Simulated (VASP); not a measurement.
# Si (P6_3/mmc) in VASP: a series of runs

Runs on Si. Level: PBE. Tasks: single point, relaxation of shape and atoms at fixed volume.

Everything below comes from runs of VASP 6.6.1. Logs are shortened: lines on timing, memory, paths and dates and some standing lists are left out, and cuts for length are marked.

## 1. The cell of the first run

It takes space group P6_3/mmc (No. 194, hexagonal). The conventional cell has a = 2.770 Å, b = 2.770 Å, c = 4.757 Å, α = 90.00°, β = 90.00°, γ = 120.00°. Si (site symmetry -6m2) has 12 Si at 2.77 to 2.87 Å within 3.7 Å.

This isn't the form of Si at room conditions, which is diamond.

## 2. Single point, PBE (15.80 Å³/atom)

The input, INCAR:

```
SYSTEM = Si
  PREC = Accurate
  ENCUT = 520
  EDIFF = 1E-6
  ISMEAR = 0
  SIGMA = 0.1
  LREAL = .False.
  LASPH = .True.
  NELM = 60
  ALGO = Normal
  ISIF = 2
  LWAVE = .False.
  LCHARG = .False.
  GGA = PE
  NBANDS = 11
```

The input, KPOINTS:

```
Automatic mesh
0
Gamma
  18 18 10
  0 0 0
```

The input, POSCAR:

```
Si
1.0
    2.7698007535      0.0000000000      0.0000000000
   -1.3849003767      2.3987178160      0.0000000000
    0.0000000000      0.0000000000      4.7571505691
Si
2
Direct
    0.3333333333      0.6666666667      0.2500000000
    0.6666666667      0.3333333333      0.7500000000
```

Potentials or basis: VASP PAW PBE potentials, release 64 (Si).

Command:

```
$ cat potpaw_PBE.64/Si/POTCAR > POTCAR
$ mpirun -np 1 vasp_std > vasp.out
```

OUTCAR:

```text
SYSTEM = Si
   PREC = Accurate
   ENCUT = 520
   EDIFF = 1E-6
   ISMEAR = 0
   LREAL = .False.
   LASPH = .True.
   NELM = 60
   ISIF = 2
   GGA = PE

 ion  position               nearest neighbor table
   1  0.333  0.667  0.250-   2 2.87   2 2.87   2 2.87   2 2.87   2 2.87   2 2.87
   2  0.667  0.333  0.750-   1 2.87   1 2.87   1 2.87   1 2.87   1 2.87   1 2.87

  LATTYP: Found a hexagonal cell.
 ALAT       =     2.7698007535
 C/A-ratio  =     1.7175064174

  Lattice vectors:

 A1 = (   2.7698007535,   0.0000000000,   0.0000000000)
 A2 = (  -1.3849003767,   2.3987178160,   0.0000000000)
 A3 = (   0.0000000000,   0.0000000000,   4.7571505691)

Analysis of symmetry for initial positions (statically):
=====================================================================
 Subroutine PRICEL returns:
 Original cell was already a primitive cell.

 Routine SETGRP: Setting up the symmetry group for a
 hexagonal supercell.

 Subroutine GETGRP returns: Found 24 space group operations
 (whereof 12 operations were pure point group operations)
 out of a pool of 24 trial point group operations.

The static configuration has the point symmetry D_3d.
 The point group associated with its full space group is D_6h.

Analysis of symmetry for dynamics (positions and initial velocities):
=====================================================================
 Subroutine PRICEL returns:
 Original cell was already a primitive cell.

 Routine SETGRP: Setting up the symmetry group for a
 hexagonal supercell.

 Subroutine GETGRP returns: Found 24 space group operations
 (whereof 12 operations were pure point group operations)
 out of a pool of 24 trial point group operations.

The dynamic configuration has the point symmetry D_3d.
 The point group associated with its full space group is D_6h.

 Subroutine INISYM returns: Found 24 space group operations
 (whereof 12 operations are pure point group operations),
 and found     1 'primitive' translations

----------------------------------------------------------------------------------------

                                     Primitive cell

  volume of cell :      31.6064

  direct lattice vectors                    reciprocal lattice vectors
     2.769800754  0.000000000  0.000000000     0.361036800  0.208444694  0.000000000
    -1.384900377  2.398717816  0.000000000     0.000000000  0.416889387  0.000000000
     0.000000000  0.000000000  4.757150569     0.000000000  0.000000000  0.210209869

  length of vectors
     2.769800754  2.769800754  4.757150569     0.416889387  0.416889387  0.210209869

  position of ions in fractional coordinates (direct lattice)
     0.333333333  0.666666667  0.250000000
     0.666666667  0.333333333  0.750000000

  ion indices of the primitive-cell ions
   primitive index   ion index
                 1           1
                 2           2

----------------------------------------------------------------------------------------

 KPOINTS: Automatic mesh

Automatic generation of k-mesh.
 Grid dimensions read from file:
 generate k-points for:   18   18   10

 Generating k-lattice:

  Cartesian coordinates                     Fractional coordinates (reciprocal lattice)
     0.020057600  0.011580261  0.000000000     0.055555556  0.000000000  0.000000000
     0.000000000  0.023160522  0.000000000     0.000000000  0.055555556  0.000000000
     0.000000000  0.000000000  0.021020987     0.000000000  0.000000000  0.100000000

  Length of vectors
     0.023160522  0.023160522  0.021020987

  Shift w.r.t. Gamma in fractional coordinates (k-lattice)
     0.000000000  0.000000000  0.000000000

 Subroutine IBZKPT returns following result:
 ===========================================

 Found    222 irreducible k-points:

 Following reciprocal coordinates:
            Coordinates               Weight
  0.000000  0.000000  0.000000      1.000000
  0.055556 -0.000000  0.000000      6.000000
  0.111111 -0.000000  0.000000      6.000000
  0.166667  0.000000  0.000000      6.000000
  0.222222  0.000000  0.000000      6.000000
  0.277778  0.000000  0.000000      6.000000
[... 16 lines left out ...]
  0.333333  0.111111  0.000000     12.000000
  0.388889  0.111111  0.000000     12.000000
 [... further k-points ...]
   k-points           NKPTS =    222   k-points in BZ     NKDIM =    222   number of bands    NBANDS=     11
   number of dos      NEDOS =    301   number of ions     NIONS =      2
   total plane-waves  NPLWV =  20736
   dimension x,y,z NGX =    24 NGY =   24 NGZ =   36
   dimension x,y,z NGXF=    48 NGYF=   48 NGZF=   72
   ions per type =               2
   NGX,Y,Z   is equivalent  to a cutoff of  14.41, 14.41, 12.58 a.u.
   NGXF,Y,Z  is equivalent  to a cutoff of  28.81, 28.81, 25.16 a.u.
 SYSTEM =  Si
   PREC   = accura    normal or accurate (medium, high low for compatibility)
   ISTART =      0    job   : 0-new  1-cont  2-samecut
   ICHARG =      2    charge: 1-file 2-atom 10-const
   ISPIN  =      1    spin polarized calculation?
   LNONCOLLINEAR =      F non collinear calculations
   LSORBIT =      F    spin-orbit coupling
   LASPH  =      T    aspherical Exc in radial PAW
   ENCUT  =  520.0 eV  38.22 Ry    6.18 a.u.   5.15  5.15  8.85*2*pi/ulx,y,z
   NELM   =     60;   NELMIN=  2; NELMDL= -5     # of ELM steps
   EDIFF  = 0.1E-05   stopping-criterion for ELM
   LREAL  =      F    real-space projection
   EDIFFG = 0.1E-04   stopping-criterion for IOM
   NSW    =      0    number of steps for IOM
   IBRION =     -1    ionic relax: 0-MD 1-quasi-New 2-CG
   NFREE  =      0    steps in history (QN), initial steepest desc. (CG)
   ISIF   =      2    stress and relaxation
   ISYM   =      2    0-nonsym 1-usesym 2-fastsym
   POTIM  = 0.5000    time-step for ionic-motion
   TEBEG  =    0.0;   TEEND  =   0.0 temperature during run
   PSTRESS=    0.0 pullay stress
   NELECT =       8.0000    total number of electrons
   NUPDOWN=      -1.0000    fix difference up-down
   EMIN   =  10.00;   EMAX   =-10.00  energy-range for DOS
   EFERMI =   0.00;   METHOD = LEGACY
   ISMEAR =     0;   SIGMA  =   0.10  broadening in eV -4-tet -1-fermi 0-gaus
   EFERMI_NEDOS =   21; number of points for ismear=-14 and -15
   IALGO  =     38    algorithm
   IMIX   =      4    mixing-type and parameters
     AMIX     =   0.40;   BMIX     =  1.00
     AMIX_MAG =   1.60;   BMIX_MAG =  1.00
  volume/ion in A,a.u.               =      15.80       106.65
  Fermi-wavevector in a.u.,A,eV,Ry     =   1.035571  1.956946 14.590993  1.072408
  Thomas-Fermi vector in A             =   2.169921
   LORBIT       =      0    0 simple, 1 ext, 2 COOP (PROOUT), +10 PAW based schemes
   GGA     = PE    functional components
   LHFCALC =     F    Hartree Fock is set to
   AEXX    =    0.0000 exact exchange contribution
   IVDW    =     0    specifies the selected vdW correction
   LEPSILON=     F    determine dielectric tensor
   LRPA    =     F    only Hartree local field effects (RPA)
 non-spin polarized calculation
 Gauss-broadening in eV      SIGMA  =   0.10
  energy-cutoff  :      520.00
  volume of cell :       31.61
 maximum number of plane-waves:       864
 NGX is ok and might be reduce to    24
   NGX = 11   NGY = 11   NGZ = 17

 number of electron       8.0000001 magnetization

 Free energy of the ion-electron system (eV)
  ---------------------------------------------------
  ext. energy  EPLUGINS =         0.00000000
  ---------------------------------------------------
  free energy    TOTEN  =        -9.77259992 eV

  energy without entropy =       -9.76901408  energy(sigma->0) =       -9.77080700

 E-fermi :   8.9997     XC(G=0): -10.8399

 val. band max:        8.9965117977   @ k =   0.2778   0.2778   0.2000
 cond. band min:       9.0140196289   @ k =   0.2778   0.2222   0.4000
 fundamental gap:      0.0175078312
 Fermi energy:         8.9997263337

 k-point     1 :       0.0000    0.0000    0.0000
  band No.  band energies     occupation
      1      -4.6254      2.00000
      2       0.9963      2.00000
      3       2.4691      2.00000
      4      17.2845      0.00000
      5      17.2845      0.00000
      6      18.1192      0.00000
      7      18.6896      0.00000
      8      18.6896      0.00000
      9      19.4152      0.00000
     10      21.5549      0.00000
     11      21.9678      0.00000

 k-point     2 :       0.0556   -0.0000    0.0000
  band No.  band energies     occupation
      1      -4.5475      2.00000
      2       1.0733      2.00000
      3       2.5430      2.00000
      4      16.1542      0.00000
      5      16.7090      0.00000
      6      18.1089      0.00000
      7      18.3002      0.00000
      8      19.1787      0.00000
      9      19.9850      0.00000
     10      20.9301      0.00000
     11      21.5969      0.00000

 k-point     3 :       0.1111   -0.0000    0.0000
  band No.  band energies     occupation
      1      -4.3142      2.00000
      2       1.3039      2.00000
      3       2.7644      2.00000
      4      14.1864      0.00000
      5      15.8141      0.00000
      6      17.5454      0.00000
      7      18.0108      0.00000
      8      19.2643      0.00000
      9      19.3760      0.00000
     10      20.5602      0.00000
     11      21.9200      0.00000

 k-point     4 :       0.1667    0.0000    0.0000
  band No.  band energies     occupation
      1      -3.9259      2.00000
      2       1.6872      2.00000
      3       3.1330      2.00000
      4      12.1170      0.00000
      5      14.9741      0.00000
      6      16.4864      0.00000
      7      17.5378      0.00000
      8      17.7207      0.00000
      9      18.8995      0.00000
     10      20.7113      0.00000
     11      20.9332      0.00000

 k-point     5 :       0.2222    0.0000    0.0000
  band No.  band energies     occupation
      1      -3.3837      2.00000
      2       2.2218      2.00000
      3       3.6474      2.00000
      4      10.0898      0.00000
      5      14.2446      0.00000
      6      14.9620      0.00000
      7      16.3529      0.00000
      8      16.6847      0.00000
      9      18.3141      0.00000
     10      20.1903      0.00000
     11      21.0759      0.00000
[... 211 lines left out ...]
 k-point    21 :       0.2222    0.1111    0.0000
  band No.  band energies     occupation
      1      -2.4581      2.00000
      2       3.1325      2.00000
      3       4.5248      2.00000
      4       8.3500      2.00000
      5      10.9913      0.00000
      6      13.4732      0.00000
      7      14.7834      0.00000
      8      15.7572      0.00000
      9      18.3966      0.00000
     10      18.8998      0.00000
     11      21.2172      0.00000

 k-point    22 :       0.2778    0.1111    0.0000
  band No.  band energies     occupation
      1      -1.6145      2.00000
      2       3.9606      2.00000
      3       5.3208      2.00000
      4       6.5416      2.00000
      5      10.4806      0.00000
      6      11.7780      0.00000
      7      13.2138      0.00000
      8      15.3085      0.00000
      9      17.7829      0.00000
     10      18.4550      0.00000
     11      21.6766      0.00000

 k-point    23 :       0.3333    0.1111    0.0000
  band No.  band energies     occupation
      1      -0.6253      2.00000
      2       4.8076      2.00000
      3       4.9787      2.00000
      4       6.2430      2.00000
      5      10.0625      0.00000
      6      10.2290      0.00000
      7      11.6795      0.00000
      8      14.9844      0.00000
      9      17.3741      0.00000
     10      18.1288      0.00000
     11      22.2134      0.00000

 k-point    24 :       0.3889    0.1111    0.0000
  band No.  band energies     occupation
      1       0.4961      2.00000
      2       3.3060      2.00000
      3       6.0480      2.00000
      4       7.2415      2.00000
      5       8.6666      2.00000
      6       9.9130      0.00000
      7      10.2969      0.00000
      8      14.7887      0.00000
      9      17.1360      0.00000
     10      17.9304      0.00000
     11      22.6310      0.00000

 [... further k-points ...]

------------------------ aborting loop because EDIFF is reached ----------------------------------------

  FORCE on cell =-STRESS in cart. coord.  units (eV):
  Direction    XX          YY          ZZ          XY          YZ          ZX
  --------------------------------------------------------------------------------------
  -------------------------------------------------------------------------------------
  Total       -1.3493038     -1.3493038     -1.3368178     -0.0000000     -0.0000000      0.0000000
  in kB      -68.3983682    -68.3983682    -67.7654331     -0.0000000     -0.0000000      0.0000000
  external PRESSURE =     -68.1873898 kB  Pullay stress =       0.0000000 kB

 VOLUME and BASIS-vectors are now :
 -----------------------------------------------------------------------------
  energy-cutoff  :      520.00
  volume of cell :       31.61
      direct lattice vectors                 reciprocal lattice vectors
     2.769800754  0.000000000  0.000000000     0.361036800  0.208444694  0.000000000
    -1.384900377  2.398717816  0.000000000     0.000000000  0.416889387  0.000000000
     0.000000000  0.000000000  4.757150569     0.000000000  0.000000000  0.210209869

 POSITION                                       TOTAL-FORCE (eV/Angst)
 -----------------------------------------------------------------------------------
     -0.00000      1.59915      1.18929        -0.000000     -0.000000      0.000000
      1.38490      0.79957      3.56786         0.000000      0.000000      0.000000
 -----------------------------------------------------------------------------------
    total drift:                                0.000000     -0.000000      0.000000

  FREE ENERGIE OF THE ION-ELECTRON SYSTEM (eV)
  ---------------------------------------------------
  free  energy   TOTEN  =        -9.7725999223 eV

  energy  without entropy=       -9.7690140837  energy(sigma->0) =       -9.77080700
```

Wall time 83 s (1 thread of Intel Xeon 8259CL, shared host); peak memory 0.19 GiB.

Results:

| Quantity | Value |
| --- | --- |
| Free energy | -9.7726 eV |
| Pressure | -6.8 GPa |
| Band gap on the k mesh | zero (bands 4 and 5 overlap by 11.77 eV) |

Caveat: the cell stands under tension.

## 3. Relaxation of shape and atoms at fixed volume, PBE (12.64 Å³/atom)

This run uses another cell than the first one, of 12.64 Å³/atom.

The input, INCAR:

```
SYSTEM = Si
PREC     = Accurate       ! precision mode
ENCUT    = 600            ! plane-wave cutoff, eV
EDIFF    = 1E-6           ! SCF threshold, eV
ISMEAR   = 0              ! smearing method
SIGMA    = 0.1            ! smearing width, eV
LREAL    = .FALSE.        ! projectors in reciprocal space
LASPH    = .TRUE.         ! aspherical terms in the spheres
NELM     = 100            ! most SCF steps
ALGO     = Normal         ! electronic algorithm
ISIF     = 4              ! what is computed and relaxed
LWAVE    = .FALSE.        ! write WAVECAR
LCHARG   = .FALSE.        ! write CHGCAR
GGA      = PE             ! functional
IBRION   = 2              ! ionic algorithm
NSW      = 50             ! ionic steps
EDIFFG   = -0.01          ! ionic threshold
```

The input, KPOINTS:

```
regular mesh
0
G
  18 18 10
  0 0 0
```

The input, POSCAR:

```
Si
1.0
    2.5751322948      0.0000000000      0.0000000000
   -1.2875661474      2.2301299854      0.0000000000
    0.0000000000      0.0000000000      4.4028597540
Si
2
Direct
    0.3333333333      0.6666666667      0.2500000000
    0.6666666667      0.3333333333      0.7500000000
```

Potentials or basis: VASP PAW PBE potentials, release 64 (Si).

Command:

```
$ cat potpaw_PBE.64/Si/POTCAR > POTCAR
$ mpirun -np 1 vasp_std > vasp.out
```

OUTCAR:

```text
SYSTEM = Si
   PREC = Accurate
   ENCUT = 600
   EDIFF = 1E-6
   ISMEAR = 0
   LREAL = .FALSE.
   LASPH = .TRUE.
   NELM = 100
   ISIF = 4
   GGA = PE
   IBRION = 2
   NSW = 50
   EDIFFG = -0.01

 ion  position               nearest neighbor table
   1  0.333  0.667  0.250-   2 2.66   2 2.66   2 2.66   2 2.66   2 2.66   2 2.66
   2  0.667  0.333  0.750-   1 2.66   1 2.66   1 2.66   1 2.66   1 2.66   1 2.66

  LATTYP: Found a hexagonal cell.
 ALAT       =     2.5751322948
 C/A-ratio  =     1.7097606064

  Lattice vectors:

 A1 = (   2.5751322948,   0.0000000000,   0.0000000000)
 A2 = (  -1.2875661474,   2.2301299854,   0.0000000000)
 A3 = (   0.0000000000,   0.0000000000,   4.4028597540)

Analysis of symmetry for initial positions (statically):
=====================================================================
 Subroutine PRICEL returns:
 Original cell was already a primitive cell.

 Routine SETGRP: Setting up the symmetry group for a
 hexagonal supercell.

 Subroutine GETGRP returns: Found 24 space group operations
 (whereof 12 operations were pure point group operations)
[... 167 lines left out ...]

 E-fermi :  12.0347     XC(G=0): -11.7477

 val. band max:       12.0294136138   @ k =   0.2778   0.1667   0.3000
 cond. band min:      12.0351089122   @ k =   0.3889   0.2222   0.0000
 fundamental gap:      0.0056952984
 Fermi energy:        12.0347009475

 k-point     1 :       0.0000    0.0000    0.0000
  band No.  band energies     occupation
      1      -3.7174      2.00000
      2       3.3316      2.00000
      3       3.9699      2.00000
      4      22.1382      0.00000
      5      22.1382      0.00000
      6      23.0991      0.00000
      7      23.0991      0.00000
      8      23.1771      0.00000
[... 243 lines left out ...]
 k-point    24 :       0.3889    0.1111    0.0000
  band No.  band energies     occupation
      1       2.2287      2.00000
      2       5.3520      2.00000
      3       9.1629      2.00000
      4       9.5522      2.00000
      5      12.0369      0.97571
      6      12.9173      0.00000
      7      13.3395      0.00000
      8      19.3845      0.00000

 [... further k-points ...]
[... 5 lines left out ...]
  --------------------------------------------------------------------------------------
  -------------------------------------------------------------------------------------
  Total        2.2895717      2.2895717      2.2804654      0.0000000     -0.0000000      0.0000000
  in kB      145.0775661    145.0775661    144.5005457      0.0000000     -0.0000000      0.0000000
  external PRESSURE =     144.8852260 kB  Pullay stress =       0.0000000 kB

 VOLUME and BASIS-vectors are now :
 -----------------------------------------------------------------------------
  energy-cutoff  :      600.00
  volume of cell :       25.29
      direct lattice vectors                 reciprocal lattice vectors
     2.575132295  0.000000000  0.000000000     0.388329564  0.224202178  0.000000000
    -1.287566147  2.230129985  0.000000000     0.000000000  0.448404356  0.000000000
     0.000000000  0.000000000  4.402859754     0.000000000  0.000000000  0.227125109

 POSITION                                       TOTAL-FORCE (eV/Angst)
 -----------------------------------------------------------------------------------
     -0.00000      1.48675      1.10071         0.000000      0.000000      0.000000
      1.28757      0.74338      3.30214        -0.000000      0.000000      0.000000
 -----------------------------------------------------------------------------------
    total drift:                               -0.000000      0.000000     -0.000000

  FREE ENERGIE OF THE ION-ELECTRON SYSTEM (eV)
  ---------------------------------------------------
  free  energy   TOTEN  =        -9.6988452122 eV

  energy  without entropy=       -9.6945771157  energy(sigma->0) =       -9.69671116

 reached required accuracy - stopping structural energy minimisation
```

It used 44 s of CPU time on 1 thread of Intel Xeon 8259CL, with other jobs on the host.

What came out:

- Free energy: -9.6988 eV
- Pressure after relaxing: 14.5 GPa
- Band gap on the k mesh: zero (bands 4 and 5 overlap by 14.09 eV)

Final structure:
```
Si
1.0
     2.57513    0.00000    0.00000
    -1.28757    2.23013    0.00000
     0.00000    0.00000    4.40286
Si
2
Direct
  0.33333 0.66667 0.25000
  0.66667 0.33333 0.75000
```

Levels at points of the mesh, in eV from the Fermi level:
| k point | band 1 | band 2 | band 3 | band 4 | band 5 | band 6 | band 7 | band 8 |
| --- | --- | --- | --- | --- | --- | --- | --- | --- |
| (0.00, 0.00, 0.00) | -15.75 | -8.70 | -8.06 | 10.10 | 10.10 | 11.06 | 11.06 | 11.14 |
| (0.50, 0.00, 0.00) | -8.77 | -8.39 | -2.03 | -1.85 | -1.30 | -0.40 | 4.27 | 6.41 |
| (0.00, 0.00, 0.50) | -13.89 | -13.89 | 0.44 | 0.44 | 11.61 | 11.61 | 11.61 | 11.61 |
| (0.50, 0.00, 0.50) | -7.11 | -7.11 | -6.40 | -6.40 | 5.88 | 5.88 | 6.36 | 6.36 |

Caveat: the relaxation stopped at its first step, so nothing moved.

[end of part 1 of 2]
